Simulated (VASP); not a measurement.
# Al2Pd under changes of volume

One of the cells (17.449 Å³/atom); the others are scaled copies at fixed shape and fractional positions:

```
Pd Al
1.0
     0.00000    2.96907    2.96907
     2.96907    0.00000    2.96907
     2.96907    2.96907    0.00000
Pd Al
1 2
Direct
  0.00000 0.00000 0.00000
  0.75000 0.75000 0.75000
  0.25000 0.25000 0.25000
```

The cell comes from a database or a generator and needn't be the stable form of this composition.

```yaml
Program: VASP 6.6.1
Functional: PBEsol
Potentials_or_basis: VASP PAW PBE potentials, release 64 (Pd, Al)
Cutoff: 520 eV
k_mesh: 8 × 8 × 8
Occupations: fermi-dirac, width 0.05 eV
Spin: no spin polarisation
```

| volume (Å³/atom) | energy over the lowest point (meV/atom) | pressure (GPa) |
| --- | --- | --- |
| 16.080 | 19.91 | 7.7 |
| 16.423 | 6.85 | 4.6 |
| 16.765 | 0.00 | 1.8 |
| 17.449 | 2.49 | -2.9 |
| 17.791 | ? | ? |
| 18.133 | 22.93 | -6.6 |

Question: What does the run at 17.791 Å³/atom give?

Answer: Energy over the lowest point 10.71 meV/atom; pressure -4.8 GPa.

Worked out: A Birch-Murnaghan fit of order 3 (a polynomial in V^(-2/3)) to the other rows has its minimum at 17.02 Å³/atom with B0 = V·E''(V) = 120 GPa and B' = 4.4. It gives 10.70 meV/atom at 17.791 Å³/atom, against the run's 10.71, and -dE/dV = -4.8 GPa, against -4.8.

Energies are extrapolated to zero smearing.

Caveats: the PAW data sets were made with another functional, which shifts forces and pressure a little.

Cost: 6 timed runs behind this (PBEsol equation of state; inputs of 3 atoms) took 13 to 16 s of wall time each (median 13 s), on one MPI rank of Intel Xeon Platinum 8375C (Ice Lake). Launch command: `mpirun -np 1 vasp_std > vasp.out`. The hosts were shared with other jobs.
